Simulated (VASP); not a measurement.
## From VASP inputs to the unnamed code: CsGeBr3 (strained database structure)

INCAR

```
NBANDS = 30
LWAVE = .FALSE.
GGA = PE
LASPH = .TRUE.
ISMEAR = -1
LCHARG = .TRUE.
IBRION = -1
ENCUT = 520
EDIFF = 1E-7
PREC = Accurate
LREAL = .FALSE.
ISIF = 2
NELM = 120
SIGMA = 0.02
NSW = 0
LELF = .TRUE.
```

KPOINTS

```
KPOINTS created by Atomic Simulation Environment
0
Gamma
4 4 4
0 0 0
```

KPOINTS_OPT

```
special points
8
Reciprocal
0.0000000000 0.0000000000 0.0000000000 1
0.5000000000 0.5000000000 0.5000000000 1
0.5275505591 0.4724494409 0.5000000000 1
0.5000000000 -0.4724494409 0.4724494409 1
0.5000000000 0.0000000000 0.0000000000 1
0.4862247204 -0.4862247204 0.0000000000 1
0.5137752796 0.0000000000 0.4862247204 1
0.5000000000 0.0000000000 0.5000000000 1
```

POSCAR

```
Cs Ge Br
 1.0000000000000000
     4.1312781524915465    2.3851945534215475    3.2489305491122358
    -4.1312781524915465    2.3851945534215475    3.2489305491122358
     0.0000000000000000   -4.7703891068930950    3.2489305490755283
 Cs  Ge  Br
   1   1   3
Cartesian
 -0.0000000000000000 -0.0000000000000342  0.0066618673420391
  0.0000000000000001 -0.0000000000239656  4.6716371860576702
 -1.8805648542419096 -1.0857446248424163  3.3724435557283274
 -0.0000000000000000  2.1714892496329306  3.3724435557450363
  1.8805648542419096 -1.0857446248424163  3.3724435557283274
```

VASP ran with the recommended PBE PAW datasets (44 valence electrons in the cell).

Write an unnamed-code input for this cell and level of theory.



```yaml
crystal:
  lattice:
    - [4.1312781525, 2.3851945534, 3.2489305491]
    - [-4.1312781525, 2.3851945534, 3.2489305491]
    - [0.0, -4.7703891069, 3.2489305491]
  atoms:
    - { symbol: Cs, position: [0.0006834934, 0.0006834934, 0.0006834934] }
    - { symbol: Ge, position: [0.4792999948, 0.4792999948, 0.4792999948] }
    - { symbol: Br, position: [0.0425377014, 0.4977394052, 0.4977394052] }
    - { symbol: Br, position: [0.4977394052, 0.4977394052, 0.0425377014] }
    - { symbol: Br, position: [0.4977394052, 0.0425377014, 0.4977394052] }
kpoints:
  mp_grid: { grid: [4, 4, 4] }
  band_path:
    path:
      - [0.0, 0.0, 0.0]
      - [0.5, 0.5, 0.5]
      - [0.5275505591, 0.4724494409, 0.5]
      - [0.5, -0.4724494409, 0.4724494409]
      - [0.5, 0.0, 0.0]
      - [0.4862247204, -0.4862247204, 0.0]
      - [0.5137752796, 0.0, 0.4862247204]
      - [0.5, 0.0, 0.5]
    npoints: 1
hamiltonian:
  xc: pbe
scf:
  occupations: { method: fermi_dirac, width: 0.02 }
  n_extra_bands: 5
output:
  forces: true
  stress: true
  eigenvalues: true
```

Other inputs would serve too.

```
                                VASP    unnamed
gap between bands v and c    1.64 eV    1.66 eV
         least direct gap    1.64 eV    1.66 eV
                 pressure    0.5 GPa    0.5 GPa
            largest force  0.26 eV/Å  0.24 eV/Å
```

Datasets and cutoffs are each program's own. VASP's cell holds 44 valence electrons and the unnamed code's 44. The unnamed code's stress includes a Pulay correction; VASP's doesn't.

The PBE single point behind this (5 atoms in its input) took 97 s on one MPI rank of Intel Xeon Platinum 8488C. The command was `mpirun -np 1 vasp_std`. The host was shared with other jobs.
